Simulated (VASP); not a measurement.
**Bi2Te3 (Tellurobismuthite): molecular dynamics**

Wanted: temperature, pressure and structure of Bi2Te3 (Tellurobismuthite) along a short trajectory. The start is a cell from a database of measured crystal structures.

Program: VASP 6.6.1. Level of theory: PBE; plane waves and PAW (Bi, Te), in the first sound run; inputs show where later runs differ. Results are calculated unless marked as measured.

### Step 1. Set-up

The structure is trigonal, space group R-3m (No. 166). Conventional cell: a = 4.386 Å, b = 4.386 Å, c = 30.497 Å, α = 90.00°, β = 90.00°, γ = 120.00°. Bi has 6 Te at 3.07 to 3.25 Å nearest. Nearest to Te lie 3 Bi at 3.07 Å. Nearest to Te lie 6 Bi at 3.25 Å. Farther neighbours and most contacts between anions are not listed.

As a file:

```cif
data_structure
_symmetry_space_group_name_H-M 'P 1'
_symmetry_Int_Tables_number 1
_cell_length_a 10.4763
_cell_length_b 10.4763
_cell_length_c 10.4763
_cell_angle_alpha 24.166
_cell_angle_beta 24.166
_cell_angle_gamma 24.166
_cell_volume 169.36
loop_
_atom_site_label
_atom_site_type_symbol
_atom_site_fract_x
_atom_site_fract_y
_atom_site_fract_z
_atom_site_occupancy
Bi1 Bi 0.60000 0.60000 0.60000 1
Bi2 Bi 0.40000 0.40000 0.40000 1
Te3 Te 0.79050 0.79050 0.79050 1
Te4 Te 0.20950 0.20950 0.20950 1
Te5 Te 0.00000 0.00000 0.00000 1
```

### Step 2. Relax the host

The later steps need the crystal at this functional's own lattice; a raised cutoff keeps the stress reliable while the cell changes.

INCAR reads:

```
SYSTEM = Bi2Te3
PREC = Accurate
ENCUT = 350
EDIFF = 1E-06
NELM = 120
ISMEAR = 0
SIGMA = 0.1
LREAL = .FALSE.
ALGO = Normal
GGA = PE
NBANDS = 20
LORBIT = 11
LWAVE = .FALSE.
LCHARG = .FALSE.
KPAR = 4
LASPH = .TRUE.
IBRION = 2
NSW = 40
ISIF = 3
EDIFFG = -0.02
POTIM = 0.4
```

POSCAR reads:

```
Bi2Te3
1.0
    2.1930000000      1.2661291403     10.1656666667
   -2.1930000000      1.2661291403     10.1656666667
    0.0000000000     -2.5322582807     10.1656666667
Bi Te
2 3
Direct
    0.6000000000      0.6000000000      0.6000000000
    0.4000000000      0.4000000000      0.4000000000
    0.7905000000      0.7905000000      0.7905000000
    0.2095000000      0.2095000000      0.2095000000
    0.0000000000      0.0000000000      0.0000000000
```

KPOINTS reads:

```
Automatic mesh
0
Gamma
5 5 5
0 0 0
```

PAW data sets: Bi and Te (PBE family, release 64).

Run with:

```sh
$ mpirun -np 4 vasp_std
```

Output:

```text
[banner, memory and clock lines left out]
running    4 mpi-ranks, on    1 nodes
 distrk:  each k-point on    1 cores,    4 groups
 distr:  one band on    1 cores,    1 groups

 POSCAR found type information on POSCAR BiTe
 POSCAR found :  2 types and       5 ions
 LDA part: xc-table for (Slater+PW92), standard interpolation
 POSCAR, INCAR and KPOINTS ok, starting setup
 FFT: planning ... GRIDC
 FFT: planning ... GRID_SOFT
 FFT: planning ... GRID
 WAVECAR not read
 entering main loop
       N       E                     dE             d eps       ncg     rms          rms(c)
DAV:   1     0.986962684957E+02    0.98696E+02   -0.78913E+03   760   0.796E+02
DAV:   2    -0.107857743699E+02   -0.10948E+03   -0.10636E+03  1032   0.141E+02
DAV:   3    -0.183703245992E+02   -0.75846E+01   -0.75071E+01   920   0.407E+01
DAV:   4    -0.185864362202E+02   -0.21611E+00   -0.21575E+00  1068   0.754E+00
DAV:   5    -0.185884947260E+02   -0.20585E-02   -0.20583E-02   924   0.762E-01    0.850E+00
DAV:   6    -0.183124962561E+02    0.27600E+00   -0.67019E-01   828   0.363E+00    0.592E+00
DAV:   7    -0.183182387762E+02   -0.57425E-02   -0.25315E-01   852   0.255E+00    0.136E+00
DAV:   8    -0.183199617487E+02   -0.17230E-02   -0.37291E-02   840   0.103E+00    0.697E-01
DAV:   9    -0.183192583584E+02    0.70339E-03   -0.32897E-03   884   0.340E-01    0.413E-01
DAV:  10    -0.183194918961E+02   -0.23354E-03   -0.17474E-03   860   0.186E-01    0.101E-01
DAV:  11    -0.183194988805E+02   -0.69844E-05   -0.12472E-04   980   0.563E-02    0.611E-02
DAV:  12    -0.183195038445E+02   -0.49639E-05   -0.16438E-05   944   0.217E-02    0.225E-02
DAV:  13    -0.183195059112E+02   -0.20667E-05   -0.35283E-06   824   0.103E-02    0.530E-03
DAV:  14    -0.183195062920E+02   -0.38077E-06   -0.43279E-07   424   0.366E-03
   1 F= -.18319506E+02 E0= -.18319444E+02  d E =-.183195E+02
 curvature:   0.00 expect dE= 0.000E+00 dE for cont linesearch  0.000E+00
 trial: gam= 0.00000 g(F)=  0.468E-04 g(S)=  0.914E-01 ort = 0.000E+00 (trialstep = 0.100E+01)
 search vector abs. value=  0.915E-01
 bond charge predicted
       N       E                     dE             d eps       ncg     rms          rms(c)
DAV:   1    -0.184717037223E+02   -0.15220E+00   -0.27675E+00   788   0.659E+00    0.197E+00
DAV:   2    -0.183876611966E+02    0.84043E-01   -0.20048E-01   824   0.208E+00    0.982E-01
DAV:   3    -0.183641844284E+02    0.23477E-01   -0.35361E-02   804   0.855E-01    0.370E-01
DAV:   4    -0.183544374265E+02    0.97470E-02   -0.12727E-02   812   0.455E-01    0.415E-01
DAV:   5    -0.183534795064E+02    0.95792E-03   -0.21390E-03  1028   0.187E-01    0.319E-01
DAV:   6    -0.183533209231E+02    0.15858E-03   -0.41814E-04   884   0.856E-02    0.157E-01
DAV:   7    -0.183533100648E+02    0.10858E-04   -0.15087E-04  1016   0.489E-02    0.544E-02
DAV:   8    -0.183533122431E+02   -0.21783E-05   -0.81860E-06   892   0.141E-02    0.258E-02
DAV:   9    -0.183533129028E+02   -0.65971E-06   -0.13162E-06   452   0.545E-03
   2 F= -.18353313E+02 E0= -.18353267E+02  d E =-.338066E-01
[... from here on, the cycles between the ionic steps are left out ...]
   3 F= -.18355357E+02 E0= -.18355309E+02  d E =-.358507E-01
   4 F= -.18359647E+02 E0= -.18359592E+02  d E =-.428996E-02
   5 F= -.18364054E+02 E0= -.18363979E+02  d E =-.869747E-02
   6 F= -.18366263E+02 E0= -.18366195E+02  d E =-.220853E-02
   7 F= -.18371670E+02 E0= -.18371622E+02  d E =-.761585E-02
   8 F= -.18377622E+02 E0= -.18377601E+02  d E =-.135675E-01
   9 F= -.18379691E+02 E0= -.18379675E+02  d E =-.206894E-02
  10 F= -.18380118E+02 E0= -.18380105E+02  d E =-.249601E-02
  11 F= -.18381074E+02 E0= -.18381065E+02  d E =-.956358E-03
  12 F= -.18382371E+02 E0= -.18382367E+02  d E =-.225342E-02
  13 F= -.18382347E+02 E0= -.18382346E+02  d E =-.222864E-02
  14 F= -.18382791E+02 E0= -.18382790E+02  d E =-.267334E-02
  15 F= -.18383092E+02 E0= -.18383091E+02  d E =-.300652E-03
  16 F= -.18383365E+02 E0= -.18383364E+02  d E =-.574134E-03
  17 F= -.18383689E+02 E0= -.18383688E+02  d E =-.324030E-03
  18 F= -.18383855E+02 E0= -.18383854E+02  d E =-.489840E-03
 curvature:  -2.50 expect dE=-0.156E-03 dE for cont linesearch -0.120E-07
 trial: gam= 0.25158 g(F)=  0.465E-04 g(S)=  0.159E-04 ort = 0.136E-05 (trialstep = 0.192E+01)
 search vector abs. value=  0.873E-04
 bond charge predicted
       N       E                     dE             d eps       ncg     rms          rms(c)
DAV:   1    -0.183839460198E+02   -0.91208E-04   -0.39865E-03   776   0.299E-01    0.321E-02
DAV:   2    -0.183839523930E+02   -0.63731E-05   -0.29620E-04   876   0.796E-02    0.249E-02
DAV:   3    -0.183839488485E+02    0.35445E-05   -0.12884E-05   872   0.179E-02    0.185E-02
DAV:   4    -0.183839467941E+02    0.20544E-05   -0.21745E-06   460   0.666E-03    0.958E-03
DAV:   5    -0.183839464226E+02    0.37149E-06   -0.52483E-06   804   0.909E-03
  19 F= -.18383946E+02 E0= -.18383945E+02  d E =-.912067E-04
 trial-energy change:   -0.000091  1 .order   -0.000088   -0.000120   -0.000057
 step:   3.6293(harm=  3.6293)  dis= 0.00364  next Energy=   -18.383969 (dE=-0.114E-03)
 reached required accuracy - stopping structural energy minimisation
```

It took 14 min on 4 MPI ranks of AMD EPYC 7R43, shared host; peak memory 2.3 GiB; 54 min of CPU time.

The logs omit lines about the potential files and the build; timing stands in the text.

Parts of OUTCAR (step 2):

```text
ion  position               nearest neighbor table
   1  0.600  0.600  0.600-   4 3.07   4 3.07   4 3.07   5 3.25   5 3.25   5 3.25
   2  0.400  0.400  0.400-   3 3.07   3 3.07   3 3.07   5 3.25   5 3.25   5 3.25
   3  0.791  0.791  0.791-   2 3.07   2 3.07   2 3.07   4 3.64   4 3.64   4 3.64
   4  0.209  0.209  0.209-   1 3.07   1 3.07   1 3.07   3 3.64   3 3.64   3 3.64
   5  0.000  0.000  0.000-   1 3.25   2 3.25   1 3.25   1 3.25   2 3.25   2 3.25

  LATTYP: Found a trigonal (rhomboedric) cell.
 ALAT       =    10.4763118882
 COS(alpha) =     0.9123624111

 Subroutine GETGRP returns: Found 12 space group operations
 (whereof 12 operations were pure point group operations)

The static configuration has the point symmetry D_3d.

 Found     19 irreducible k-points:

   k-points           NKPTS =     19   k-points in BZ     NKDIM =     19   number of bands    NBANDS=     20

   dimension x,y,z NGX =    64 NGY =   64 NGZ =   64
   dimension x,y,z NGXF=   128 NGYF=  128 NGZF=  128

   ENCUT  =  350.0 eV  25.72 Ry    5.07 a.u.  15.98 15.98 15.98*2*pi/ulx,y,z

   NELECT =      28.0000    total number of electrons

 k-points in reciprocal lattice and weights: Automatic mesh
   0.00000000  0.00000000  0.00000000       0.008
   0.20000000  0.00000000  0.00000000       0.048
   0.40000000  0.00000000  0.00000000       0.048
   0.20000000  0.20000000  0.00000000       0.048
   0.40000000  0.20000000 -0.00000000       0.096
  -0.40000000  0.20000000  0.00000000       0.096
  -0.20000000  0.20000000  0.00000000       0.048
   0.40000000  0.40000000  0.00000000       0.048
  -0.40000000  0.40000000  0.00000000       0.048
[...]
0.40000000  0.40000000  0.40000000       0.016
  -0.40000000  0.40000000  0.40000000       0.048

 average (electrostatic) potential at core
       1 -62.6221       2 -62.6221       3 -89.3005       4 -89.3005       5 -89.1314

 E-fermi :   4.9946

 k-point     1 :       0.0000    0.0000    0.0000
  band No.  band energies     occupation
    ...
     10       3.4251      2.00000
     11       3.4251      2.00000
     12       4.1176      2.00000
     13       4.1176      2.00000
     14       4.7560      1.99926
     15       5.2331      0.00074
     16       5.7881      0.00000
     17       5.7881      0.00000
     18       6.7874      0.00000
     19       6.9907      0.00000
    ...

 k-point     2 :       0.2000    0.0000    0.0000
  band No.  band energies     occupation
    ...
     10       3.0914      2.00000
     11       3.5178      2.00000
     12       3.9481      2.00000
     13       4.0582      2.00000
     14       4.4018      2.00000
     15       5.9961      0.00000
     16       6.3279      0.00000
     17       6.4757      0.00000
     18       7.1473      0.00000
     19       7.2403      0.00000
    ...

 k-point     3 :       0.4000    0.0000    0.0000
  band No.  band energies     occupation
    ...
     10       2.3359      2.00000
     11       2.4239      2.00000
     12       3.3095      2.00000
     13       4.0432      2.00000
     14       4.2543      2.00000
     15       5.7069      0.00000
     16       6.3578      0.00000
     17       7.1129      0.00000
     18       7.7100      0.00000
     19       8.2464      0.00000
    ...

  Total        0.0049337      0.0049337      0.0521076      0.0000000     -0.0000000      0.0000000
  in kB        0.0435605      0.0435605      0.4600648      0.0000000     -0.0000000      0.0000000
  external PRESSURE =       0.1823953 kB  Pullay stress =       0.0000000 kB

  energy-cutoff  :      350.00
  volume of cell :      181.47
      direct lattice vectors                 reciprocal lattice vectors
     2.222207731  1.282992231 10.607989923     0.225001467  0.129904658  0.031422855
    -2.222207731  1.282992231 10.607989923    -0.225001467  0.129904658  0.031422855
    -0.000000000 -2.565984463 10.607989923     0.000000000 -0.259809315  0.031422855

 POSITION                                       TOTAL-FORCE (eV/Angst)
 -----------------------------------------------------------------------------------
     -0.00000     -0.00000     19.16812        -0.000000     -0.000000      0.017285
     -0.00000     -0.00000     12.65585         0.000000      0.000000     -0.017285
     -0.00000     -0.00000     24.99024         0.000000      0.000000     -0.001375
     -0.00000     -0.00000      6.83373        -0.000000     -0.000000      0.001375
     -0.00000      2.56598     21.21598         0.000000      0.000000      0.000000
 -----------------------------------------------------------------------------------
    total drift:                               -0.000000     -0.000000     -0.000000

  FREE ENERGIE OF THE ION-ELECTRON SYSTEM (eV)
  ---------------------------------------------------
  free  energy   TOTEN  =       -18.3839464226 eV

  energy  without entropy=      -18.3839433685  energy(sigma->0) =      -18.38394490

 reached required accuracy - stopping structural energy minimisation

 total charge
# of ion       s       p       d       tot
------------------------------------------
    1        1.804   1.580   0.120   3.505
    2        1.804   1.580   0.120   3.505
    3        1.401   1.916   0.019   3.336
    4        1.401   1.916   0.019   3.336
    5        1.382   1.972   0.020   3.374
--------------------------------------------------
tot          7.793   8.963   0.299  17.056

[... 3 further parts left out ...]
```

CONTCAR:

```
Bi2Te3
   1.00000000000000
     2.2222077306678236    1.2829922314615980   10.6079899233708304
    -2.2222077306678236    1.2829922314615980   10.6079899233708304
    -0.0000000000000000   -2.5659844630289159   10.6079899233713792
  Bi              Te
     2     3
Direct
     0.6023170123143559    0.6023170123143559    0.6023170123143559
     0.3976829876856441    0.3976829876856441    0.3976829876856439
     0.7852646832312117    0.7852646832312117    0.7852646832312121
     0.2147353167687880    0.2147353167687880    0.2147353167687877
     1.0000000000000000    1.0000000000000000    0.0000000000000000
```

The gap is read on the k-mesh alone, so it is an upper bound where the band edges lie off the mesh. The data set Bi keeps the semicore shell frozen, which is cheaper and a little less accurate. The run keeps the 12 symmetry operations of its start, so it cannot find a distortion of lower symmetry.

The steps of the relaxation:

| step | energy less that of the first step (eV) | largest force (eV/Å) | pressure (GPa) | volume (Å³) |
| --- | --- | --- | --- | --- |
| 1 | 0.0000 | 0.0208 | 1.88 | 169.36 |
| 2 | -0.0338 | 0.2879 | -0.42 | 177.26 |
| 3 | -0.0359 | 0.2378 | -0.01 | 175.68 |
| 4 | -0.0401 | 0.1850 | 0.00 | 176.07 |
| 5 | -0.0445 | 0.1225 | 0.02 | 177.04 |
| 6 | -0.0468 | 0.1076 | -0.01 | 177.37 |
| 7 | -0.0522 | 0.0626 | -0.11 | 178.34 |
| 8 | -0.0581 | 0.0721 | -0.26 | 180.28 |
| 9 | -0.0602 | 0.0300 | -0.02 | 179.62 |
| 10 | -0.0606 | 0.0017 | 0.15 | 179.19 |
| 11 | -0.0616 | 0.0026 | 0.16 | 179.39 |
| 12 | -0.0629 | 0.0057 | 0.17 | 179.80 |
| 13 | -0.0628 | 0.0137 | 0.21 | 180.60 |
| 14 | -0.0633 | 0.0096 | 0.19 | 180.20 |
| 15 | -0.0636 | 0.0622 | -0.17 | 181.87 |
| 16 | -0.0639 | 0.0403 | -0.02 | 181.18 |
| 17 | -0.0642 | 0.0256 | -0.02 | 181.35 |
| 18 | -0.0643 | 0.0241 | -0.02 | 181.58 |
| 19 | -0.0644 | 0.0173 | 0.02 | 181.47 |

| conventional cell, symmetrised | before | after | change |
| --- | --- | --- | --- |
| a (Å) | 4.386 | 4.444 | +1.3 % |
| b (Å) | 4.386 | 4.444 | +1.3 % |
| c (Å) | 30.497 | 31.824 | +4.4 % |
| volume (Å³/atom) | 33.87 | 36.29 | +7.1 % |

The atoms that moved most (Å, as changes of fractional coordinates times the final cell):

| atom | dx | dy | dz | length |
| --- | --- | --- | --- | --- |
| Te4 | 0.000 | 0.000 | 0.167 | 0.167 |
| Te3 | 0.000 | 0.000 | -0.167 | 0.167 |
| Bi1 | 0.000 | 0.000 | 0.074 | 0.074 |
| Bi2 | 0.000 | 0.000 | -0.074 | 0.074 |

The relaxed structure:

```xyz
5
Lattice="2.2222 1.2830 10.6080 -2.2222 1.2830 10.6080 0.0000 -2.5660 10.6080" Properties=species:S:1:pos:R:3 pbc="T T T"
Bi    0.0000    0.0000   19.1681
Bi    0.0000    0.0000   12.6559
Te    0.0000    0.0000   24.9902
Te    0.0000    0.0000    6.8337
Te    0.0000    0.0000    0.0000
```

Numbers from this step:

| Item | Value |
| --- | --- |
| electronic cycles | 138 |
| electrons | 28 |
| free energy (TOTEN) | -18.38 eV |
| Fermi energy | 4.995 eV |
| metallic | no |
| gap on the k-mesh | 0.4771 eV |
| least direct gap on the k-mesh | 0.4771 eV |

The run ended after 19 ionic steps, 0.064 eV below its first step, once forces and stress met EDIFFG = -0.02.

An edge changed by 4 % against the database cell. Without a dispersion term, weakly bound directions of a crystal swell by this much or more.

(Part 1 of 5 ends here.)

[Lines on the potential files, build, host, timing and source positions are cut from VASP's logs without a mark.]

[Logs are printed without paths, hosts, clocks, repeated set-up lines and the standing remarks that a program may print on its own settings, such as how far it seeks lower states.]

[Hosts, paths, dates, database ids (printed as entryN), source tags and the programs' standing remarks are cut or masked in the printed files.]

[Runs that stopped without an error message from VASP are left out.]
